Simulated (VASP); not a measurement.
# Mn2Ga2S5 (P-3m1) in VASP: relaxation of cell and atoms with BLYP+D3(BJ)

Aim: the relaxation of cell and atoms of Mn2Ga2S5 with BLYP+D3(BJ).

All numbers are computed with VASP 6.6.1; they aren't measurements. Logs are shortened: lines on timing, memory, paths and dates and some standing lists are left out, and cuts for length are marked.

### Step 1. The cell of the first run

Symmetry: P-3m1, No. 164, trigonal system. Conventional cell: a = 3.728 Å, b = 3.728 Å, c = 15.333 Å, α = 90.00°, β = 90.00°, γ = 120.00°. Within 3.3 Å of Mn (site symmetry 3m) lie 6 S at 2.52 to 2.63 Å. Within 3.0 Å of Ga (site symmetry 3m) lie 4 S at 2.23 to 2.38 Å. S (site symmetry -3m) has 6 Mn at 2.63 Å and 12 S at 3.54 to 3.73 Å within 3.8 Å. S (site symmetry 3m) has 1 Ga at 2.23 Å and 3 Mn at 2.52 Å within 3.0 Å. Within 3.1 Å of S (site symmetry 3m) lie 3 Ga at 2.38 Å.

### Step 2. Relaxation of cell and atoms, BLYP+D3(BJ), collinear spin, antiferromagnetic start

File INCAR:

```
  PREC = Accurate
  ENCUT = 600
  EDIFF = 1E-7
  ISMEAR = 0
  SIGMA = 0.1
  LREAL = F
  LASPH = T
  NELM = 150
  ALGO = Normal
  ISIF = 3
  LWAVE = F
  LCHARG = F
  ISPIN = 2
  MAGMOM = 4 -4 0 0 0 0 0 0 0
  LORBIT = 11
  LMAXMIX = 4
  GGA = B5
  ALDAX = 1.0
  AGGAX = 1.0
  AGGAC = 1.0
  ALDAC = 0.0
  IVDW = 12
  VDW_S6 = 1.0
  VDW_S8 = 2.6996
  VDW_A1 = 0.4298
  VDW_A2 = 4.2359
  IBRION = 2
  NSW = 80
  EDIFFG = -0.005
  KPAR = 4
```

File KPOINTS:

```
Automatic mesh
0
Gamma
  9 9 2
```

File POSCAR:

```
Mn2Ga2S5
1.0
    3.7279544901      0.0000000000      0.0000000000
   -1.8639772451      3.2285032926      0.0000000000
    0.0000000000      0.0000000000     15.3334560000
Mn Ga S
2 2 5
Direct
    0.3333333300      0.6666666700      0.4018990000
    0.6666666700      0.3333333300      0.5981010000
    0.3333333300      0.6666666700      0.8286040000
    0.6666666700      0.3333333300      0.1713960000
    0.0000000000      0.0000000000      0.5000000000
    0.3333333300      0.6666666700      0.6831100000
    0.6666666700      0.3333333300      0.3168900000
    0.3333333300      0.6666666700      0.1058920000
    0.6666666700      0.3333333300      0.8941080000
```

Potentials or basis: VASP PAW PBE potentials, release 64 (Mn_pv, Ga_d, S).

The run is started by

```bash
cat potpaw_PBE.64/Mn_pv/POTCAR potpaw_PBE.64/Ga_d/POTCAR potpaw_PBE.64/S/POTCAR > POTCAR
mpirun -np 4 vasp_std > vasp.out
```

OUTCAR:

```text
PREC = Accurate
   ENCUT = 600
   EDIFF = 1E-7
   ISMEAR = 0
   LREAL = F
   LASPH = T
   NELM = 150
   ISIF = 3
   ISPIN = 2
   LORBIT = 11
   GGA = B5
   IVDW = 12
   IBRION = 2
   NSW = 80
   EDIFFG = -0.005
 IVDW          = 12

 ion  position               nearest neighbor table
   1  0.333  0.667  0.402-   7 2.52   7 2.52   7 2.52   5 2.63   5 2.63   5 2.63
   2  0.667  0.333  0.598-   6 2.52   6 2.52   6 2.52   5 2.63   5 2.63   5 2.63
   3  0.333  0.667  0.829-   6 2.23   9 2.38   9 2.38   9 2.38
   4  0.667  0.333  0.171-   7 2.23   8 2.38   8 2.38   8 2.38
   5  0.000  0.000  0.500-   1 2.63   2 2.63   2 2.63   1 2.63   2 2.63   1 2.63
   6  0.333  0.667  0.683-   3 2.23   2 2.52   2 2.52   2 2.52
   7  0.667  0.333  0.317-   4 2.23   1 2.52   1 2.52   1 2.52
   8  0.333  0.667  0.106-   4 2.38   4 2.38   4 2.38
   9  0.667  0.333  0.894-   3 2.38   3 2.38   3 2.38

  LATTYP: Found a hexagonal cell.
 ALAT       =     3.7279544901
 C/A-ratio  =     4.1131017132

  Lattice vectors:

 A1 = (   3.7279544901,   0.0000000000,   0.0000000000)
 A2 = (  -1.8639772451,   3.2285032926,   0.0000000000)
 A3 = (   0.0000000000,   0.0000000000,  15.3334560000)

Analysis of symmetry for initial positions (statically):
=====================================================================
 Subroutine PRICEL returns:
 Original cell was already a primitive cell.

 Routine SETGRP: Setting up the symmetry group for a
 hexagonal supercell.

 Subroutine GETGRP returns: Found 12 space group operations
 (whereof 12 operations were pure point group operations)
 out of a pool of 24 trial point group operations.

The static configuration has the point symmetry D_3d.

Analysis of symmetry for dynamics (positions and initial velocities):
=====================================================================
 Subroutine PRICEL returns:
 Original cell was already a primitive cell.

 Routine SETGRP: Setting up the symmetry group for a
 hexagonal supercell.

 Subroutine GETGRP returns: Found 12 space group operations
 (whereof 12 operations were pure point group operations)
 out of a pool of 24 trial point group operations.

The dynamic configuration has the point symmetry D_3d.

Analysis of structural, dynamic, and magnetic symmetry:
=====================================================================
 Subroutine PRICEL returns:
 Original cell was already a primitive cell.

 Routine SETGRP: Setting up the symmetry group for a
 hexagonal supercell.

 Subroutine GETGRP returns: Found 12 space group operations
 (whereof 12 operations were pure point group operations)
 out of a pool of 24 trial point group operations.

The overall configuration has the point symmetry D_3d.

 Subroutine INISYM returns: Found 12 space group operations
 (whereof 12 operations are pure point group operations),
 and found     1 'primitive' translations

----------------------------------------------------------------------------------------

                                     Primitive cell

  volume of cell :     184.5491

  direct lattice vectors                    reciprocal lattice vectors
     3.727954490  0.000000000  0.000000000     0.268243618  0.154870525  0.000000000
    -1.863977245  3.228503293  0.000000000     0.000000000  0.309741050  0.000000000
     0.000000000  0.000000000 15.333456000     0.000000000  0.000000000  0.065216870

  length of vectors
     3.727954490  3.727954490 15.333456000     0.309741050  0.309741050  0.065216870

  position of ions in fractional coordinates (direct lattice)
     0.333333330  0.666666670  0.401899000
     0.666666670  0.333333330  0.598101000
     0.333333330  0.666666670  0.828604000
     0.666666670  0.333333330  0.171396000
     0.000000000  0.000000000  0.500000000
     0.333333330  0.666666670  0.683110000
     0.666666670  0.333333330  0.316890000
     0.333333330  0.666666670  0.105892000
     0.666666670  0.333333330  0.894108000

  ion indices of the primitive-cell ions
   primitive index   ion index
                 1           1
                 2           2
                 3           3
                 4           4
                 5           5
                 6           6
                 7           7
                 8           8
[... 25 lines left out ...]

 Found     24 irreducible k-points:

 Following reciprocal coordinates:
            Coordinates               Weight
  0.000000  0.000000  0.000000      1.000000
  0.111111  0.000000  0.000000      6.000000
  0.222222  0.000000  0.000000      6.000000
  0.333333  0.000000  0.000000      6.000000
  0.444444  0.000000  0.000000      6.000000
  0.111111  0.111111  0.000000      6.000000
[... 16 lines left out ...]
  0.333333  0.222222  0.500000     12.000000
  0.333333  0.333333  0.500000      2.000000
   k-points           NKPTS =     24   k-points in BZ     NKDIM =     24   number of bands    NBANDS=     49
   number of dos      NEDOS =    301   number of ions     NIONS =      9
   total plane-waves  NPLWV = 113400
   dimension x,y,z NGX =    30 NGY =   30 NGZ =  126
   dimension x,y,z NGXF=    60 NGYF=   60 NGZF=  252
   ions per type =               2   2   5
   NGX,Y,Z   is equivalent  to a cutoff of  13.38, 13.38, 13.66 a.u.
   NGXF,Y,Z  is equivalent  to a cutoff of  26.76, 26.76, 27.32 a.u.
 SYSTEM =  unknown system
   PREC   = accura    normal or accurate (medium, high low for compatibility)
   ISTART =      0    job   : 0-new  1-cont  2-samecut
   ICHARG =      2    charge: 1-file 2-atom 10-const
   ISPIN  =      2    spin polarized calculation?
   LNONCOLLINEAR =      F non collinear calculations
   LSORBIT =      F    spin-orbit coupling
   LASPH  =      T    aspherical Exc in radial PAW
   ENCUT  =  600.0 eV  44.10 Ry    6.64 a.u.   7.45  7.45 30.62*2*pi/ulx,y,z
   NELM   =    150;   NELMIN=  2; NELMDL= -5     # of ELM steps
   EDIFF  = 0.1E-06   stopping-criterion for ELM
   LREAL  =      F    real-space projection
   EDIFFG = -.5E-02   stopping-criterion for IOM
   NSW    =     80    number of steps for IOM
   IBRION =      2    ionic relax: 0-MD 1-quasi-New 2-CG
   NFREE  =      1    steps in history (QN), initial steepest desc. (CG)
   ISIF   =      3    stress and relaxation
   ISYM   =      2    0-nonsym 1-usesym 2-fastsym
   POTIM  = 0.5000    time-step for ionic-motion
   TEBEG  =    0.0;   TEEND  =   0.0 temperature during run
   PSTRESS=    0.0 pullay stress
   NELECT =      82.0000    total number of electrons
   NUPDOWN=      -1.0000    fix difference up-down
   EMIN   =  10.00;   EMAX   =-10.00  energy-range for DOS
   EFERMI =   0.00;   METHOD = LEGACY
   ISMEAR =     0;   SIGMA  =   0.10  broadening in eV -4-tet -1-fermi 0-gaus
   EFERMI_NEDOS =   21; number of points for ismear=-14 and -15
   IALGO  =     38    algorithm
   IMIX   =      4    mixing-type and parameters
     AMIX     =   0.40;   BMIX     =  1.00
     AMIX_MAG =   1.60;   BMIX_MAG =  1.00
  volume/ion in A,a.u.               =      20.51       138.38
  Fermi-wavevector in a.u.,A,eV,Ry     =   1.249229  2.360701 21.232895  1.560574
  Thomas-Fermi vector in A             =   2.383279
   LORBIT       =     11    0 simple, 1 ext, 2 COOP (PROOUT), +10 PAW based schemes
   GGA     = B5    functional components
   LHFCALC =     F    Hartree Fock is set to
   AEXX    =    0.0000 exact exchange contribution
   IVDW    =    12    specifies the selected vdW correction
   LEPSILON=     F    determine dielectric tensor
   LRPA    =     F    only Hartree local field effects (RPA)
 conjugate gradient relaxation of ions
 spin polarized calculation
 Gauss-broadening in eV      SIGMA  =   0.10
  energy-cutoff  :      600.00
  volume of cell :      184.55
 maximum number of plane-waves:      6211
 NGX is ok and might be reduce to    30
   NGX = 15   NGY = 15   NGZ = 61

--------------------------------------- Ionic step        1  -------------------------------------------

 number of electron      81.9999997 magnetization       0.0000000

 number of electron      81.9999997 magnetization      -0.0000000

 Free energy of the ion-electron system (eV)
  ---------------------------------------------------
  ext. energy  EPLUGINS =         0.00000000
  ---------------------------------------------------
  free energy    TOTEN  =       -44.25198454 eV

  energy without entropy =      -44.25049141  energy(sigma->0) =      -44.25123797

------------------------ aborting loop because EDIFF is reached ----------------------------------------

 Edisp (eV)   -6.41181

 E8    (eV) :    -4.5788
[... 130 lines left out ...]
  FREE ENERGIE OF THE ION-ELECTRON SYSTEM (eV)
  ---------------------------------------------------
  free  energy   TOTEN  =       -50.7399841903 eV

  energy  without entropy=      -50.7393820296  energy(sigma->0) =      -50.73968311

[... ionic steps 4 to 23 ...]

--------------------------------------- Ionic step       24  -------------------------------------------

 number of electron      82.0000016 magnetization      -0.0000000

------------------------ aborting loop because EDIFF is reached ----------------------------------------
[... 91 lines left out ...]
--------------------------------------- Ionic step       26  -------------------------------------------

 number of electron      82.0000015 magnetization      -0.0000000

 Free energy of the ion-electron system (eV)
  ---------------------------------------------------
  ext. energy  EPLUGINS =         0.00000000
  ---------------------------------------------------
  free energy    TOTEN  =       -43.93960375 eV

  energy without entropy =      -43.93937253  energy(sigma->0) =      -43.93948814

 E-fermi :   6.2454     XC(G=0):  -9.4876

 val. band max:        6.0895428247   @ k =   0.0000   0.0000   0.5000
 cond. band min:       6.3596276072   @ k =   0.0000   0.0000   0.0000
 fundamental gap:      0.2700847824
 Fermi energy:         6.2454300026

 spin component 1

 k-point     1 :       0.0000    0.0000    0.0000
  band No.  band energies     occupation
      1     -43.8663      1.00000
      2     -43.8663      1.00000
      3     -43.8364      1.00000
      4     -39.5868      1.00000
      5     -39.5868      1.00000
      6     -39.5399      1.00000
[... 1237 lines left out ...]
     48       8.6540      0.00000
     49       9.1227      0.00000
 Fermi energy:         6.2454300026

 spin component 2

 k-point     1 :       0.0000    0.0000    0.0000
  band No.  band energies     occupation
      1     -43.8663      1.00000
      2     -43.8663      1.00000
      3     -43.8364      1.00000
      4     -39.5868      1.00000
      5     -39.5868      1.00000
      6     -39.5399      1.00000
[... 1277 lines left out ...]
  FREE ENERGIE OF THE ION-ELECTRON SYSTEM (eV)
  ---------------------------------------------------
  free  energy   TOTEN  =       -50.7853059790 eV

  energy  without entropy=      -50.7850747647  energy(sigma->0) =      -50.78519037

 reached required accuracy - stopping structural energy minimisation

 total charge

# of ion       s       p       d       tot
------------------------------------------
    1        0.231   6.194   5.001  11.426
    2        0.231   6.194   5.001  11.426
    3        0.842   0.747  10.054  11.643
    4        0.842   0.747  10.054  11.643
    5        1.340   2.445   0.000   3.784
    6        1.341   2.459   0.000   3.800
    7        1.341   2.459   0.000   3.800
    8        1.357   2.392   0.000   3.749
    9        1.357   2.392   0.000   3.749
--------------------------------------------------
tot          8.881  26.028  30.110  65.019

 magnetization (x)

# of ion       s       p       d       tot
------------------------------------------
    1        0.018   0.015   4.082   4.116
    2       -0.018  -0.015  -4.082  -4.116
    3       -0.013  -0.011  -0.004  -0.029
    4        0.013   0.011   0.004   0.029
    5        0.000   0.000   0.000   0.000
    6       -0.021  -0.072   0.000  -0.093
    7        0.021   0.072   0.000   0.093
    8        0.002   0.022   0.000   0.024
    9       -0.002  -0.022   0.000  -0.024
--------------------------------------------------
tot          0.000   0.000   0.000   0.000
```

Wall time 57 min (4 MPI ranks of Intel Xeon 6975P-C (Granite Rapids), shared host); peak memory 0.72 GiB.

What came out:

```yaml
Free_energy: -50.7853 eV
Relaxed_volume: 19.23 Å³/atom
Relaxed_cell: a = 3.660 Å, b = 3.660 Å, c = 14.924 Å, α = 90.00°, β = 90.00°, γ = 120.00°
Space_group_after_relaxing_to_0.1_Å: P-3m1 (No. 164)
Energy_gained_by_relaxing: 13.5 meV/atom
Ionic_steps: 26
Pressure_after_relaxing: 0.0 GPa
Largest_force_after_relaxing: 0.004 eV/Å
Band_gap_on_the_k_mesh: 0.27 eV
Net_moment: 0.00 μB per cell
Site_moments: Mn +4.12, -4.12; Ga -0.03, +0.03; S +0.00, -0.09, +0.09, +0.02, -0.02 μB
Valence_electrons_inside_the_program's_atomic_spheres: Mn 11.43; Ga 11.64; S 3.78, 3.80, 3.75 (each value once)
Dispersion_energy_per_atom: -0.761 eV
```

Forces on the atoms (eV/Å):
```
Mn   0.000  0.000  0.003
Mn   0.000  0.000 -0.003
Ga   0.000  0.000  0.000
Ga   0.000  0.000  0.000
S    0.000  0.000  0.000
S    0.000  0.000 -0.004
S    0.000  0.000  0.004
S    0.000  0.000  0.002
S    0.000  0.000 -0.002
```

The path:
```csv
step,energy change (eV),largest force (eV/Å),pressure (GPa),volume (Å³)
1,0.0000,0.2357,-2.84,184.55
2,-0.0727,0.4004,0.84,175.02
3,-0.0762,0.3479,0.14,176.63
4,-0.0939,0.2458,0.12,175.87
5,-0.0996,0.1957,0.12,175.08
6,-0.1050,0.2716,-0.06,174.90
7,-0.1059,0.1631,-0.02,174.95
8,-0.1092,0.1135,-0.02,174.86
9,-0.1114,0.1040,0.00,174.66
10,-0.1136,0.0772,-0.09,174.56
11,-0.1143,0.2346,-0.30,174.32
12,-0.1149,0.1698,-0.22,174.42
13,-0.1162,0.1425,-0.16,174.16
14,-0.1178,0.0908,0.04,173.38
15,-0.1189,0.0712,0.08,173.20
16,-0.1206,0.0552,0.18,172.65
17,-0.1207,0.0546,0.21,172.50
18,-0.1213,0.0319,-0.01,172.97
19,-0.1213,0.0328,-0.02,173.01
20,-0.1214,0.0155,0.01,172.99
21,-0.1215,0.0118,0.03,172.98
22,-0.1215,0.0110,0.03,172.98
23,-0.1215,0.0090,0.00,173.07
24,-0.1215,0.0096,-0.01,173.08
25,-0.1215,0.0108,-0.02,173.12
26,-0.1215,0.0044,0.00,173.10
```

Final structure:
```
Mn Ga S
1.0
     3.65969    0.00000    0.00000
    -1.82985    3.16939    0.00000
     0.00000    0.00000   14.92385
Mn Ga S
2 2 5
Direct
  0.33333 0.66667 0.40367
  0.66667 0.33333 0.59633
  0.33333 0.66667 0.83356
  0.66667 0.33333 0.16644
  0.00000 0.00000 0.50000
  0.33333 0.66667 0.68557
  0.66667 0.33333 0.31443
  0.33333 0.66667 0.09726
  0.66667 0.33333 0.90274
```

Levels at points of the mesh, in eV from the valence-band top:
Spin up:
```csv
k point,band 37,band 38,band 39,band 40,band 41,band 42,band 43,band 44,band 45,band 46
"(0.00, 0.00, 0.00)",-1.88,-1.38,-1.38,0.00,0.00,0.27,0.88,0.95,0.95,1.29
"(0.00, 0.00, 0.50)",-2.02,-1.39,-1.39,0.00,0.00,0.48,0.83,0.95,0.95,1.28
```
Spin down:
| k point | band 39 | band 40 | band 41 | band 42 | band 43 | band 44 |
| --- | --- | --- | --- | --- | --- | --- |
| (0.00, 0.00, 0.00) | -1.38 | 0.00 | 0.00 | 0.27 | 0.88 | 0.95 |
| (0.00, 0.00, 0.50) | -1.39 | 0.00 | 0.00 | 0.48 | 0.83 | 0.95 |

Caveat: the antiferromagnetic order is the one typed at the start, and another may lie lower; semilocal functionals underestimate gaps, and a narrow one can read as zero; the PAW data sets were made with another functional, which shifts forces and pressure a little. A k mesh can miss the band edges.
